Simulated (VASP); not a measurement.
# BaTlO3 (Pm-3m) in VASP: further runs, part 2 of 2

VASP 6.6.1. Earlier steps stand in the parts before.

## (4) Single point, PBEsol

This run uses another cell than the first one, of 15.81 Å³/atom.

Input file INCAR:

```
SYSTEM = BaTlO3
PREC     = Accurate       ! precision mode
ENCUT    = 520            ! plane-wave cutoff, eV
EDIFF    = 1E-6           ! SCF threshold, eV
ISMEAR   = -1             ! smearing method
SIGMA    = 0.01           ! smearing width, eV
LREAL    = .False.        ! projectors in reciprocal space
LASPH    = .True.         ! aspherical terms in the spheres
NELM     = 80             ! most SCF steps
ALGO     = Normal         ! electronic algorithm
ISIF     = 2              ! what is computed and relaxed
LWAVE    = .False.        ! write WAVECAR
LCHARG   = .True.         ! write CHGCAR
GGA      = PS             ! functional
LELF     = .True.         ! ELF
LVHAR    = .True.       
NBANDS   = 28             ! bands
```

Input file KPOINTS:

```
Automatic mesh
0
Gamma
  5 5 5
  0 0 0
```

Input file POSCAR:

```
BaTlO3
1.0
    4.2914477387      0.0000000000      0.0000000000
    0.0000000000      4.2914477387      0.0000000000
    0.0000000000      0.0000000000      4.2914477387
Ba Tl O
1 1 3
Direct
    0.0000000000      0.0000000000      0.0000000000
    0.5000000000      0.5000000000      0.5000000000
    0.5000000000      0.5000000000      0.0000000000
    0.5000000000      0.0000000000      0.5000000000
    0.0000000000      0.5000000000      0.5000000000
```

Potentials or basis: VASP PAW PBE potentials, release 64 (Ba_sv, Tl_d, O).

Run with:

```bash
$ cat potpaw_PBE.64/Ba_sv/POTCAR potpaw_PBE.64/Tl_d/POTCAR potpaw_PBE.64/O/POTCAR > POTCAR
$ mpirun -np 1 vasp_std > vasp.out
```

OUTCAR:

```text
SYSTEM = BaTlO3
   PREC = Accurate
   ENCUT = 520
   EDIFF = 1E-6
   ISMEAR = -1
   LREAL = .False.
   LASPH = .True.
   NELM = 80
   ISIF = 2
   GGA = PS

 ion  position               nearest neighbor table
   1  0.000  0.000  0.000-   3 3.03   4 3.03   5 3.03   4 3.03   5 3.03   3 3.03   5 3.03   5 3.03
                             3 3.03   4 3.03   4 3.03   3 3.03   2 3.72   2 3.72   2 3.72   2 3.72
   2  0.500  0.500  0.500-   3 2.15   4 2.15   5 2.15   3 2.15   4 2.15   5 2.15   1 3.72   1 3.72
                             1 3.72   1 3.72   1 3.72   1 3.72   1 3.72   1 3.72
   3  0.500  0.500  0.000-   2 2.15   2 2.15   1 3.03   1 3.03   1 3.03   1 3.03
   4  0.500  0.000  0.500-   2 2.15   2 2.15   1 3.03   1 3.03   1 3.03   1 3.03
   5  0.000  0.500  0.500-   2 2.15   2 2.15   1 3.03   1 3.03   1 3.03   1 3.03

  LATTYP: Found a simple cubic cell.
 ALAT       =     4.2914477387

  Lattice vectors:

 A1 = (   4.2914477387,   0.0000000000,   0.0000000000)
 A2 = (   0.0000000000,   4.2914477387,   0.0000000000)
 A3 = (   0.0000000000,   0.0000000000,   4.2914477387)

Analysis of symmetry for initial positions (statically):
=====================================================================
[... 166 lines left out ...]
 cond. band min:       2.7446591776   @ k =   0.4000   0.4000   0.4000
 fundamental gap:      0.0693838719
 Fermi energy:         2.6969898004

 k-point     1 :       0.0000    0.0000    0.0000
  band No.  band energies     occupation
      1     -22.3508      2.00000
      2     -14.2067      2.00000
      3     -13.5873      2.00000
      4     -13.5873      2.00000
      5      -7.4832      2.00000
      6      -7.4832      2.00000
[... 299 lines left out ...]
     27      11.4557      0.00000
     28      13.0792      0.00000

------------------------ aborting loop because EDIFF is reached ----------------------------------------

  FORCE on cell =-STRESS in cart. coord.  units (eV):
  Direction    XX          YY          ZZ          XY          YZ          ZX
  --------------------------------------------------------------------------------------
  -------------------------------------------------------------------------------------
  Total       -0.1257858     -0.1257858     -0.1257858      0.0000000     -0.0000000     -0.0000000
  in kB       -2.5499442     -2.5499442     -2.5499442      0.0000000     -0.0000000     -0.0000000
  external PRESSURE =      -2.5499442 kB  Pullay stress =       0.0000000 kB

 VOLUME and BASIS-vectors are now :
 -----------------------------------------------------------------------------
  energy-cutoff  :      520.00
  volume of cell :       79.03
      direct lattice vectors                 reciprocal lattice vectors
     4.291447739  0.000000000  0.000000000     0.233021596  0.000000000  0.000000000
     0.000000000  4.291447739  0.000000000     0.000000000  0.233021596  0.000000000
     0.000000000  0.000000000  4.291447739     0.000000000  0.000000000  0.233021596

 POSITION                                       TOTAL-FORCE (eV/Angst)
 -----------------------------------------------------------------------------------
      0.00000      0.00000      0.00000         0.000000      0.000000      0.000000
      2.14572      2.14572      2.14572         0.000000      0.000000      0.000000
      2.14572      2.14572      0.00000         0.000000      0.000000      0.000000
      2.14572      0.00000      2.14572         0.000000      0.000000      0.000000
      0.00000      2.14572      2.14572         0.000000      0.000000      0.000000
 -----------------------------------------------------------------------------------
    total drift:                                0.000000     -0.000000     -0.000000

  FREE ENERGIE OF THE ION-ELECTRON SYSTEM (eV)
  ---------------------------------------------------
  free  energy   TOTEN  =       -27.1770021761 eV

  energy  without entropy=      -27.1755580008  energy(sigma->0) =      -27.17628009
```

It took 15 s on 1 thread of Intel Xeon Platinum 8375C at 2.90GHz (Ice Lake), shared host; peak memory 0.18 GiB.

Results:

* Free energy: -27.1770 eV
* Pressure: -0.3 GPa
* Band gap on the k mesh: zero (an odd number of electrons rules out a gap without spin polarisation)

Levels at points of the mesh, in eV from the Fermi level:
```csv
k point,band 17,band 18,band 19,band 20,band 21,band 22,band 23,band 24,band 25,band 26
"(0.00, 0.00, 0.00)",-0.72,-0.72,-0.38,-0.38,-0.38,0.82,4.93,4.93,6.90,7.40
```

Caveat: the PAW data sets were made with another functional, which shifts forces and pressure a little; spin-orbit coupling is left out, which moves the levels of the heavy elements; an odd number of electrons without spin polarisation forces a metal; a magnetic or distorted state may lie lower.

## (5) Single point, PBEsol

This run uses another cell than the first one, of 16.47 Å³/atom.

Input file INCAR:

```
SYSTEM = BaTlO3
PREC = Accurate ; ENCUT = 520
EDIFF = 1E-7 ; ISMEAR = -1
SIGMA = 0.01 ; LREAL = .FALSE.
LASPH = .TRUE. ; NELM = 100
ALGO = Normal ; ISIF = 2
LWAVE = .FALSE. ; LCHARG = .TRUE.
GGA = PS ; LELF = .TRUE.
LVHAR = .TRUE. ; NBANDS = 28
```

Input file KPOINTS:

```
regular mesh
0
G
  5 5 5
  0 0 0
```

POSCAR, as its differences from that of step 4:

```diff
@@ -2,5 +2,5 @@
 1.0
-    4.2914477387      0.0000000000      0.0000000000
-    0.0000000000      4.2914477387      0.0000000000
-    0.0000000000      0.0000000000      4.2914477387
+    4.3502420000      0.0000000000      0.0000000000
+    0.0000000000      4.3502420000      0.0000000000
+    0.0000000000      0.0000000000      4.3502420000
 Ba Tl O
```

Run with:

```bash
$ cat potpaw_PBE.64/Ba_sv/POTCAR potpaw_PBE.64/Tl_d/POTCAR potpaw_PBE.64/O/POTCAR > POTCAR
$ mpirun -np 1 vasp_std > vasp.out
```

It took 16 s on 1 thread of Intel Xeon Platinum 8375C at 2.90GHz (Ice Lake), shared host; peak memory 0.18 GiB.

Results (log left out):

* Free energy: -27.1316 eV
* Pressure: -4.3 GPa
* Band gap on the k mesh: zero (an odd number of electrons rules out a gap without spin polarisation)

Levels at points of the mesh, in eV from the Fermi level:
| k point | band 17 | band 18 | band 19 | band 20 | band 21 | band 22 | band 23 | band 24 | band 25 | band 26 |
| --- | --- | --- | --- | --- | --- | --- | --- | --- | --- | --- |
| (0.00, 0.00, 0.00) | -0.67 | -0.67 | -0.38 | -0.38 | -0.38 | 0.44 | 4.87 | 4.87 | 6.60 | 7.23 |

Caveat: the PAW data sets were made with another functional, which shifts forces and pressure a little; spin-orbit coupling is left out, which moves the levels of the heavy elements; an odd number of electrons without spin polarisation forces a metal; a magnetic or distorted state may lie lower.

## (6) Single point, PBEsol

This run uses another cell than the first one, of 17.12 Å³/atom.

Input file INCAR:

```
SYSTEM = BaTlO3
ALGO = Normal
EDIFF = 1E-7
ENCUT = 520
GGA = PS
ISIF = 2
ISMEAR = -1
LASPH = .True.
LCHARG = .False.
LREAL = .False.
LWAVE = .False.
NBANDS = 28
NELM = 60
PREC = Accurate
SIGMA = 0.01
```

Input file KPOINTS:

```
k-points
0
Gamma
  5 5 5
  0 0 0
```

POSCAR, as its differences from that of step 5:

```diff
@@ -2,5 +2,5 @@
 1.0
-    4.3502420000      0.0000000000      0.0000000000
-    0.0000000000      4.3502420000      0.0000000000
-    0.0000000000      0.0000000000      4.3502420000
+    4.4074885912      0.0000000000      0.0000000000
+    0.0000000000      4.4074885912      0.0000000000
+    0.0000000000      0.0000000000      4.4074885912
 Ba Tl O
```

Potentials or basis: VASP PAW PBE potentials, release 64 (Ba_sv, Tl_d, O).

Run with:

```bash
$ cat potpaw_PBE.64/Ba_sv/POTCAR potpaw_PBE.64/Tl_d/POTCAR potpaw_PBE.64/O/POTCAR > POTCAR
$ mpirun -np 1 vasp_std > vasp.out
```

It took 20 s on 1 thread of Intel Xeon Platinum 8375C at 2.90GHz (Ice Lake), shared host; peak memory 0.21 GiB.

It converged, with:

- Free energy: -27.0129 eV
- Pressure: -7.4 GPa
- Band gap on the k mesh: zero (an odd number of electrons rules out a gap without spin polarisation)

Levels at points of the mesh, in eV from the Fermi level:
```
           k point  band 17  band 18  band 19  band 20  band 21  band 22  band 23  band 24  band 25  band 26
(0.00, 0.00, 0.00)    -0.63    -0.63    -0.38    -0.38    -0.38     0.10     4.82     4.82     6.33     7.07
```

Caveat: the PAW data sets were made with another functional, which shifts forces and pressure a little; spin-orbit coupling is left out, which moves the levels of the heavy elements; an odd number of electrons without spin polarisation forces a metal; a magnetic or distorted state may lie lower.

## (7) Overview

```tsv
cell	gap on the mesh (eV)	pressure (GPa)
a = 4.169 Å, 5 atoms	none	10.4
a = 4.231 Å, 5 atoms	none	4.5
a = 4.291 Å, 5 atoms	none	-0.3
a = 4.350 Å, 5 atoms	none	-4.3
a = 4.407 Å, 5 atoms	none	-7.4
```

Alike in all rows: task single point; level PBEsol; potentials or basis VASP PAW PBE potentials, release 64 (Ba_sv, Tl_d, O); no spin polarisation; k mesh 5 × 5 × 5; cutoff (eV) 520; smearing fermi-dirac 0.01 eV.

Caveats: the PAW data sets were made with another functional, which shifts forces and pressure a little; spin-orbit coupling is left out, which moves the levels of the heavy elements; an odd number of electrons without spin polarisation forces a metal; a magnetic or distorted state may lie lower.

Total energies depend on the potentials used, so only differences within one code and one set of settings carry meaning.
